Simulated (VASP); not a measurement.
# Ca12Sn4H7 (a cell with a defect) in VASP: notebook, part 2 of 3

VASP 6.6.1. The steps go on from the part before.

**4. Single point, PBE**

INCAR

```
ALGO = Normal
EDIFF = 1E-6
ENCUT = 520
GGA = PE
ISIF = 2
ISMEAR = -1
LASPH = True
LCHARG = False
LREAL = Auto
LWAVE = False
NBANDS = 108
NELM = 100
PREC = Accurate
SIGMA = 0.05
```

KPOINTS

```
k-points
0
Gamma
  1 1 1
```

POSCAR

```
Ca12Sn4H7
1.0
    4.4330000000     -5.6855000000      0.0000000000
    4.4330000000      5.6855000000      0.0000000000
    0.0000000000      0.0000000000     10.4400000000
Ca Sn H
12 4 7
Direct
    0.8551984379      0.0500801545      0.1204789272
    0.0784753197      0.9235549081      0.3887835249
    0.8685562217      0.5936815405      0.1290517241
    0.1491085211      0.4367701164      0.3719923372
    0.5614434630      0.8180963520      0.3904022989
    0.4263310625      0.1962721407      0.1425478927
    0.9292580909      0.1341301338      0.6310727969
    0.0779270526      0.8869500058      0.8569827586
    0.7960397117      0.5676868843      0.6142720307
    0.1822706340      0.4269105074      0.8793199234
    0.5762212498      0.8777602525      0.8584482759
    0.4304911817      0.1623353466      0.6118199234
    0.3313017740      0.7262890223      0.1094252874
    0.7228549042      0.2397663456      0.3805747126
    0.2780439992      0.6603498650      0.6342911877
    0.6917724481      0.3477042043      0.8778927203
    0.8001513213      0.8247753649      0.2627011494
    0.8413202974      0.8127739954     -0.0189750958
    0.1150472677      0.2482281665      0.1837356322
    0.2039301322      0.2018898543      0.4931992337
    0.8127223177      0.8364317540      0.7523180077
    0.8144108851      0.8753026272      0.5062452107
    0.1728727804      0.1504297235      0.7550000000
```

Potentials or basis: VASP PAW PBE potentials, release 64 (Ca_sv, Sn_d, H).

On the command line:

```console
> cat potpaw_PBE.64/Ca_sv/POTCAR potpaw_PBE.64/Sn_d/POTCAR potpaw_PBE.64/H/POTCAR > POTCAR
> mpirun -np 1 vasp_gam > vasp.out
```

OUTCAR:

```text
EDIFF = 1E-6
   ENCUT = 520
   GGA = PE
   ISIF = 2
   ISMEAR = -1
   LASPH = True
   LREAL = Auto
   NELM = 100
   PREC = Accurate

 ion  position               nearest neighbor table
   1  0.855  0.050  0.120-  14 3.28
   2  0.078  0.924  0.389-
   3  0.869  0.594  0.129-  13 3.25  16 3.25
   4  0.149  0.437  0.372-  14 3.06  15 3.20
   5  0.561  0.818  0.390-  14 2.98  15 3.29  13 3.36
   6  0.426  0.196  0.143-  14 3.24  13 3.31  16 3.39
   7  0.929  0.134  0.631-  14 3.19
   8  0.078  0.887  0.857-  15 3.36
   9  0.796  0.568  0.614-  16 3.17  14 3.35  15 3.38
  10  0.182  0.427  0.879-  15 3.05  13 3.23  16 3.44
  11  0.576  0.878  0.858-  13 3.20  16 3.29  15 3.30
  12  0.430  0.162  0.612-  14 3.16  16 3.44
  13  0.331  0.726  0.109-  11 3.20  10 3.23   3 3.25   6 3.31   5 3.36
  14  0.723  0.240  0.381-   5 2.98   4 3.06  12 3.16   7 3.19   6 3.24   1 3.28   9 3.35
  15  0.278  0.660  0.634-  10 3.05   4 3.20   5 3.29  11 3.30   8 3.36   9 3.38
  16  0.692  0.348  0.878-   9 3.17   3 3.25  11 3.29   6 3.39  12 3.44  10 3.44
  17  0.800  0.825  0.263-
  18  0.841  0.813  0.981-
  19  0.115  0.248  0.184-
  20  0.204  0.202  0.493-
  21  0.813  0.836  0.752-
  22  0.814  0.875  0.506-
  23  0.173  0.150  0.755-

  LATTYP: Found a base centered orthorhombic cell.
 ALAT       =     8.8660000000
 B/A-ratio  =     1.2825400406
 C/A-ratio  =     1.1775321453

  Lattice vectors:

 A1 = (   4.4330000000,  -5.6855000000,   0.0000000000)
 A2 = (   4.4330000000,   5.6855000000,   0.0000000000)
 A3 = (   0.0000000000,   0.0000000000,  10.4400000000)

Analysis of symmetry for initial positions (statically):
=====================================================================
 Subroutine PRICEL returns:
 Original cell was already a primitive cell.

[... 160 lines left out ...]
  volume/ion in A,a.u.               =      22.88       154.41
  Fermi-wavevector in a.u.,A,eV,Ry     =   1.151223  2.175497 18.032006  1.325315
  Thomas-Fermi vector in A             =   2.287882
   LORBIT       =      0    0 simple, 1 ext, 2 COOP (PROOUT), +10 PAW based schemes
   GGA     = PE    functional components
   LHFCALC =     F    Hartree Fock is set to
   AEXX    =    0.0000 exact exchange contribution
   IVDW    =     0    specifies the selected vdW correction
   LEPSILON=     F    determine dielectric tensor
   LRPA    =     F    only Hartree local field effects (RPA)
 non-spin polarized calculation
  energy-cutoff  :      520.00
  volume of cell :      526.26
 maximum number of plane-waves:      7092
 NGX is ok and might be reduce to    54
   NGX = 27   NGY = 27   NGZ = 39

 number of electron     183.0000002 magnetization

 Free energy of the ion-electron system (eV)
  ---------------------------------------------------
  ext. energy  EPLUGINS =         0.00000000
  ---------------------------------------------------
  free energy    TOTEN  =       -73.86478589 eV

  energy without entropy =      -73.79307190  energy(sigma->0) =      -73.82892890

 E-fermi :   3.4865     XC(G=0):  -8.8717

 val. band max:        3.4858256338   @ k =   0.0000   0.0000   0.0000
 cond. band min:       4.0546056874   @ k =   0.0000   0.0000   0.0000
 fundamental gap:      0.5687800536
 Fermi energy:         3.4865341547

 k-point     1 :       0.0000    0.0000    0.0000
  band No.  band energies     occupation
      1     -38.0549      2.00000
      2     -37.8712      2.00000
      3     -37.8066      2.00000
      4     -37.7976      2.00000
      5     -37.6732      2.00000
      6     -37.6421      2.00000
[... 95 lines left out ...]
    102       5.4391      0.00000
    103       5.4828      0.00000
 [bands above 103 left out]

------------------------ aborting loop because EDIFF is reached ----------------------------------------

  FORCE on cell =-STRESS in cart. coord.  units (eV):
  Direction    XX          YY          ZZ          XY          YZ          ZX
  --------------------------------------------------------------------------------------
  -------------------------------------------------------------------------------------
  Total        5.1823164      4.0683123      6.8928277     -0.3189019     -0.9990753     -0.1807273
  in kB       15.7774793     12.3859116     20.9851035     -0.9708916     -3.0416688     -0.5502215
  external PRESSURE =      16.3828314 kB  Pullay stress =       0.0000000 kB

 VOLUME and BASIS-vectors are now :
 -----------------------------------------------------------------------------
  energy-cutoff  :      520.00
  volume of cell :      526.26
      direct lattice vectors                 reciprocal lattice vectors
     4.433000000 -5.685500000  0.000000000     0.112790435 -0.087943013  0.000000000
     4.433000000  5.685500000  0.000000000     0.112790435  0.087943013  0.000000000
     0.000000000  0.000000000 10.440000000     0.000000000  0.000000000  0.095785441

 POSITION                                       TOTAL-FORCE (eV/Angst)
 -----------------------------------------------------------------------------------
      4.01310     -4.57750      1.25780         0.135837      0.805814      0.046516
      4.44200      4.80470      4.05890        -0.134324     -0.271427     -0.515529
      6.48210     -1.56280      1.34730        -0.702788     -0.130323      0.023099
      2.59720      1.63550      3.88360         0.413959     -0.191840     -0.361569
      6.11550      1.45920      4.07580        -0.731131      0.079786     -0.420389
      2.76000     -1.30800      1.48820         0.029124     -0.020168     -0.055441
[... 15 lines left out ...]
      7.49050      0.34620      5.28520        -0.134749     -0.567257      0.265423
      1.43320     -0.12760      7.88220         0.406366      0.017244      0.062939
 -----------------------------------------------------------------------------------
    total drift:                               -0.005736     -0.014184      0.004359

  FREE ENERGIE OF THE ION-ELECTRON SYSTEM (eV)
  ---------------------------------------------------
  free  energy   TOTEN  =       -73.8647858949 eV

  energy  without entropy=      -73.7930718999  energy(sigma->0) =      -73.82892890
```

It took 74 s on 1 thread of Intel Xeon Platinum 8488C (Sapphire Rapids), shared host; peak memory 0.49 GiB.

What came out:

- Free energy: -73.8648 eV
- Pressure: 1.6 GPa
- Largest force: 0.990 eV/Å
- Band gap on the k mesh: none (metal or under the smearing width)

Forces in eV/Å, atoms in the order of the input:
```
Ca   0.136  0.806  0.047
Ca  -0.134 -0.271 -0.516
Ca  -0.703 -0.130  0.023
Ca   0.414 -0.192 -0.362
Ca  -0.731  0.080 -0.420
Ca   0.029 -0.020 -0.055
Ca  -0.311  0.155  0.037
Ca  -0.060 -0.893  0.135
Ca   0.510  0.329  0.195
Ca   0.111 -0.094  0.086
Ca  -0.558 -0.133  0.365
Ca   0.028  0.111  0.679
Sn   0.183  0.569  0.573
Sn   0.652  0.635 -0.388
Sn   0.313  0.722 -0.444
Sn  -0.146 -0.499  0.044
H    0.183 -0.558 -0.104
H   -0.115  0.460  0.375
H    0.257 -0.583  0.129
H   -0.504  0.179 -0.193
H    0.175 -0.122 -0.533
H   -0.135 -0.567  0.265
H    0.406  0.017  0.063
```

Levels at points of the mesh, in eV from the Fermi level:
```
           k point  band 88  band 89  band 90  band 91  band 92  band 93  band 94  band 95  band 96  band 97
(0.00, 0.00, 0.00)    -0.89    -0.68    -0.49    -0.28     0.00     0.57     0.82     0.94     1.05     1.51
```

[end of part 2 of 3]
